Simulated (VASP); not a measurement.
# TiPt₃: X-ray absorption with a core hole, by electrons taken from the shell and CH_SIGMA

TiPt₃, Pm-3m (no. 221), 32 atoms in the cell. PBE, X-ray absorption, supercell core hole; PAW potentials Ti_sv_GW, Pt_GW (PBE set).

| Electrons taken from the shell | CH_SIGMA | CH_NEDOS | Onset on the program's own scale (eV) | Main peak above the onset (eV) | Time (s) |
|---|---|---|---|---|---|
| 0.5 | 0.3 | 2000 | 450.4 | 0.8 | 385 |
| 1 | 0.3 | 2000 | 450.2 | 0.8 | 474 |
| 1 | 0.05 | 4000 | 450.3 | 0.8 | 475 |
| 1 | 0.3 | 1000 | ? | ? | 480 |
| 1 | 1.0 | 1000 | 449.9 | 1.2 | 589 |

What would be expected in the open row?

Answer: Onset on the program's own scale (eV): 450.2, Main peak above the onset (eV): 0.8.

## Input of the first row

INCAR:
```
SYSTEM = TiPt3
GGA      = PE             ! functional
PREC     = Normal         ! precision mode
ENCUT    = 400            ! plane-wave cutoff, eV
EDIFF    = 1E-5           ! SCF threshold, eV
LREAL    = Auto         
LASPH    = .True.         ! aspherical terms in the spheres
ALGO     = Normal         ! electronic algorithm
NELM     = 120            ! most SCF steps
LWAVE    = .False.        ! write WAVECAR
LCHARG   = .False.        ! write CHGCAR
ISMEAR   = 0              ! smearing method
SIGMA    = 0.1            ! smearing width, eV
ICORELEVEL= 2            
CLNT     = 1            
CLN      = 2            
CLL      = 1            
CLZ      = 0.5          
CH_LSPEC = .True.       
CH_SIGMA = 0.3          
CH_NEDOS = 2000         
CH_AMPLIFICATION= 320.0        
NBANDS   = 445            ! bands
```

KPOINTS:
```
k-points
0
Gamma
  2 2 2
```

POSCAR:
```
TiPt3
1.0
    7.7940000000      0.0000000000      0.0000000000
    0.0000000000      7.7940000000      0.0000000000
    0.0000000000      0.0000000000      7.7940000000
Ti Ti Pt
1 7 24
Direct
    0.0000000000      0.0000000000      0.0000000000
    0.0000000000      0.0000000000      0.5000000000
    0.0000000000      0.5000000000      0.0000000000
    0.0000000000      0.5000000000      0.5000000000
    0.5000000000      0.0000000000      0.0000000000
    0.5000000000      0.0000000000      0.5000000000
    0.5000000000      0.5000000000      0.0000000000
    0.5000000000      0.5000000000      0.5000000000
    0.2500000000      0.2500000000      0.0000000000
    0.2500000000      0.2500000000      0.5000000000
    0.2500000000      0.7500000000      0.0000000000
    0.2500000000      0.7500000000      0.5000000000
    0.7500000000      0.2500000000      0.0000000000
    0.7500000000      0.2500000000      0.5000000000
    0.7500000000      0.7500000000      0.0000000000
    0.7500000000      0.7500000000      0.5000000000
    0.2500000000      0.0000000000      0.2500000000
    0.2500000000      0.0000000000      0.7500000000
    0.2500000000      0.5000000000      0.2500000000
    0.2500000000      0.5000000000      0.7500000000
    0.7500000000      0.0000000000      0.2500000000
    0.7500000000      0.0000000000      0.7500000000
    0.7500000000      0.5000000000      0.2500000000
    0.7500000000      0.5000000000      0.7500000000
    0.0000000000      0.2500000000      0.2500000000
    0.0000000000      0.2500000000      0.7500000000
    0.0000000000      0.7500000000      0.2500000000
    0.0000000000      0.7500000000      0.7500000000
    0.5000000000      0.2500000000      0.2500000000
    0.5000000000      0.2500000000      0.7500000000
    0.5000000000      0.7500000000      0.2500000000
    0.5000000000      0.7500000000      0.7500000000
```

Commands:
```
cat potpaw_PBE.64/Ti_sv_GW/POTCAR potpaw_PBE.64/Ti_sv_GW/POTCAR potpaw_PBE.64/Pt_GW/POTCAR > POTCAR
mpirun -np 4 vasp_std > vasp.out
```

Changes of the last row against the first:
```
- CLZ = 0.5
- CH_SIGMA = 0.3
- CH_NEDOS = 2000
+ CLZ = 1
+ CH_SIGMA = 1.0
+ CH_NEDOS = 1000
```

VASP 6.6.1 took 385 s on 4 cores (Intel Xeon 6975P-C (Granite Rapids)), a shared host.
